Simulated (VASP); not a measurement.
# BaSr in VASP: notebook, part 2 of 2

VASP 6.6.1.

### 3 Single point, PBE (37.60 Å³/atom)

This run uses another cell than the first one, of 37.60 Å³/atom.

INCAR

```
PREC = Accurate ; ENCUT = 500
EDIFF = 1E-6 ; ISMEAR = -1
SIGMA = 0.05 ; LREAL = F
LASPH = T ; NELM = 120
ALGO = Normal ; ISIF = 2
LWAVE = F ; LCHARG = T
GGA = PE ; LELF = T
LVHAR = T ; NBANDS = 17
GGA_COMPAT = F
```

KPOINTS

```
Automatic mesh
0
Gamma
  8 8 5
```

POSCAR

```
BaSr
1.0
    4.0240547978      0.0000000000      0.0000000000
   -2.0120273939      3.4849336823      0.0000000000
    0.0000000000      0.0000000000      5.3628258531
Ba Sr
1 1
Direct
    0.6666666700      0.3333333300      0.5000000000
    0.0000000000      0.0000000000      0.0000000000
```

Potentials or basis: VASP PAW PBE potentials, release 64 (Ba_sv, Sr_sv).

Started as:

```console
$ cat potpaw_PBE.64/Ba_sv/POTCAR potpaw_PBE.64/Sr_sv/POTCAR > POTCAR
$ mpirun -np 1 vasp_std > vasp.out
```

OUTCAR:

```text
PREC = Accurate
   ENCUT = 500
   EDIFF = 1E-6
   ISMEAR = -1
   LREAL = F
   LASPH = T
   NELM = 120
   ISIF = 2
   GGA = PE

 ion  position               nearest neighbor table
   1  0.667  0.333  0.500-   2 3.55   2 3.55   2 3.55   2 3.55   2 3.55   2 3.55
   2  0.000  0.000  0.000-   1 3.55   1 3.55   1 3.55   1 3.55   1 3.55   1 3.55

  LATTYP: Found a hexagonal cell.
 ALAT       =     4.0240547978
 C/A-ratio  =     1.3326920538

  Lattice vectors:

 A1 = (   4.0240547978,   0.0000000000,   0.0000000000)
 A2 = (  -2.0120273939,   3.4849336823,   0.0000000000)
 A3 = (   0.0000000000,   0.0000000000,   5.3628258531)

Analysis of symmetry for initial positions (statically):
=====================================================================
 Subroutine PRICEL returns:
 Original cell was already a primitive cell.

 Routine SETGRP: Setting up the symmetry group for a
 hexagonal supercell.

 Subroutine GETGRP returns: Found 12 space group operations
 (whereof 12 operations were pure point group operations)
 out of a pool of 24 trial point group operations.

The static configuration has the point symmetry D_3h.
[... 158 lines left out ...]

  energy without entropy =       -2.49971448  energy(sigma->0) =       -2.50794427

 E-fermi :   3.3706     XC(G=0):  -8.9348

 val. band max:        3.3482037426   @ k =   0.5000   0.0000   0.0000
 cond. band min:       3.4697100317   @ k =   0.3750   0.2500   0.2000
 fundamental gap:      0.1215062891
 Fermi energy:         3.3706452869

 k-point     1 :       0.0000    0.0000    0.0000
  band No.  band energies     occupation
      1     -32.5250      2.00000
      2     -24.8145      2.00000
      3     -14.8170      2.00000
      4     -14.4250      2.00000
      5     -14.4250      2.00000
      6     -10.1352      2.00000
[... 457 lines left out ...]
      4     -14.7046      2.00000
      5     -14.4823      2.00000
      6     -10.3589      2.00000
[... 9 lines left out ...]
     16       6.9819      0.00000
     17       8.8365      0.00000

 [... further k-points ...]

------------------------ aborting loop because EDIFF is reached ----------------------------------------

  FORCE on cell =-STRESS in cart. coord.  units (eV):
  Direction    XX          YY          ZZ          XY          YZ          ZX
  --------------------------------------------------------------------------------------
  -------------------------------------------------------------------------------------
  Total        2.9286268      2.9286268      5.0453057      0.0000000     -0.0000000      0.0000000
  in kB       62.3910822     62.3910823    107.4845326      0.0000001     -0.0000000      0.0000000
  external PRESSURE =      77.4222324 kB  Pullay stress =       0.0000000 kB

 VOLUME and BASIS-vectors are now :
 -----------------------------------------------------------------------------
  energy-cutoff  :      500.00
  volume of cell :       75.21
      direct lattice vectors                 reciprocal lattice vectors
     4.024054798  0.000000000  0.000000000     0.248505562  0.143474753  0.000000000
    -2.012027394  3.484933682  0.000000000     0.000000000  0.286949506  0.000000000
     0.000000000  0.000000000  5.362825853     0.000000000  0.000000000  0.186468856

 POSITION                                       TOTAL-FORCE (eV/Angst)
 -----------------------------------------------------------------------------------
      2.01203      1.16164      2.68141        -0.000000      0.000000      0.000000
      0.00000      0.00000      0.00000         0.000000      0.000000      0.000000
 -----------------------------------------------------------------------------------
    total drift:                               -0.000011      0.000007      0.000000

  FREE ENERGIE OF THE ION-ELECTRON SYSTEM (eV)
  ---------------------------------------------------
  free  energy   TOTEN  =        -2.5161740503 eV

  energy  without entropy=       -2.4997144819  energy(sigma->0) =       -2.50794427
```

stdout:

```text
POSCAR found type information on POSCAR BaSr
 POSCAR found :  2 types and       2 ions
 scaLAPACK will be used
 LDA part: xc-table for (Slater+PW92), standard interpolation
 POSCAR, INCAR and KPOINTS ok, starting setup
 FFT: planning ... GRIDC
 FFT: planning ... GRID_SOFT
 FFT: planning ... GRID
 WAVECAR not read
 entering main loop
```

Wall time 30 s (1 thread of Intel Xeon (Emerald Rapids), shared host); peak memory 0.2 GiB.

What came out:

```
Free energy            : -2.5162 eV
Pressure               : 7.7 GPa
Band gap on the k mesh : zero (bands 10 and 11 overlap by 0.36 eV)
```

Stress tensor (GPa, compression positive):
```
 6.24  0.00  0.00
 0.00  6.24  0.00
 0.00  0.00 10.75
```

Caveat: the cell stands under pressure; spin-orbit coupling is left out, which moves the levels of the heavy elements.

### 4 Single point, PBE (atoms moved at random)

INCAR

```
PREC = Accurate
ENCUT = 500
EDIFF = 1E-6
ISMEAR = -1
SIGMA = 0.05
LREAL = False
LASPH = True
NELM = 120
ALGO = Normal
ISIF = 2
LWAVE = False
LCHARG = False
GGA = PE
NBANDS = 17
GGA_COMPAT = False
```

KPOINTS

```
regular mesh
0
Gamma
  8 8 5
```

POSCAR

```
BaSr
1.0
    3.9717884300      0.0000000000      0.0000000000
   -1.9858942100      3.4396696800      0.0000000000
    0.0000000000      0.0000000000      5.2931708800
Ba Sr
1 1
Direct
    0.6670670000      0.3306230000      0.5070570000
    0.0003520000     -0.0061950000     -0.0039360000
```

Started as:

```console
$ cat potpaw_PBE.64/Ba_sv/POTCAR potpaw_PBE.64/Sr_sv/POTCAR > POTCAR
$ mpirun -np 1 vasp_std > vasp.out
```

Run time: 2.7 min. Hardware: 1 thread of Intel Xeon 8481C, shared host; peak memory 0.33 GiB.

Results (log left out):

| Property | Result |
| --- | --- |
| Free energy | -2.3605 eV |
| Pressure | 8.9 GPa |
| Largest force | 0.196 eV/Å |
| Band gap on the k mesh | zero (bands 10 and 11 overlap by 0.44 eV) |

Forces on the atoms (eV/Å):
```
Ba   0.008 -0.014 -0.195
Sr  -0.008  0.014  0.195
```

Stress tensor (GPa, compression positive):
```
 7.27  0.04  0.00
 0.04  7.41  0.01
 0.00  0.01 11.99
```

Levels at points of the mesh, in eV from the Fermi level:
| k point | band 8 | band 9 | band 10 | band 11 | band 12 | band 13 |
| --- | --- | --- | --- | --- | --- | --- |
| (0.00, 0.00, 0.00) | -12.92 | -3.31 | -1.38 | 1.94 | 1.96 | 2.82 |
| (0.50, 0.00, 0.00) | -13.14 | -1.18 | -0.71 | -0.05 | 1.00 | 1.46 |
| (0.00, 0.50, 0.00) | -13.14 | -1.17 | -0.70 | -0.03 | 1.00 | 1.46 |
| (0.50, 0.50, 0.00) | -13.14 | -1.18 | -0.72 | -0.07 | 1.00 | 1.45 |

Caveat: the cell differs from its parent crystal (atoms moved at random); the cell stands under pressure; spin-orbit coupling is left out, which moves the levels of the heavy elements.

### 5 The runs side by side

| cell | gap on the mesh (eV) | pressure (GPa) |
| --- | --- | --- |
| a = 3.891, b = 3.891, c = 5.185 Å, angles 90.0, 90.0, 120.0°, 2 atoms, atomic positions A | none | 11.0 |
| a = 4.024, b = 4.024, c = 5.363 Å, angles 90.0, 90.0, 120.0°, 2 atoms, atomic positions A | none | 7.7 |
| a = 3.972, b = 3.972, c = 5.293 Å, angles 90.0, 90.0, 120.0°, 2 atoms, atomic positions B | none | 8.9 |

Alike in all rows: task single point; level PBE; potentials or basis VASP PAW PBE potentials, release 64 (Ba_sv, Sr_sv); no spin polarisation; k mesh 8 × 8 × 5; cutoff (eV) 500; smearing fermi-dirac 0.05 eV.

Caveats: the cell stands under pressure; spin-orbit coupling is left out, which moves the levels of the heavy elements.

Total energies depend on the potentials used, so only differences within one code and one set of settings carry meaning.

The gap in the log of VASP goes by the Fermi energy; the results here count the filled bands.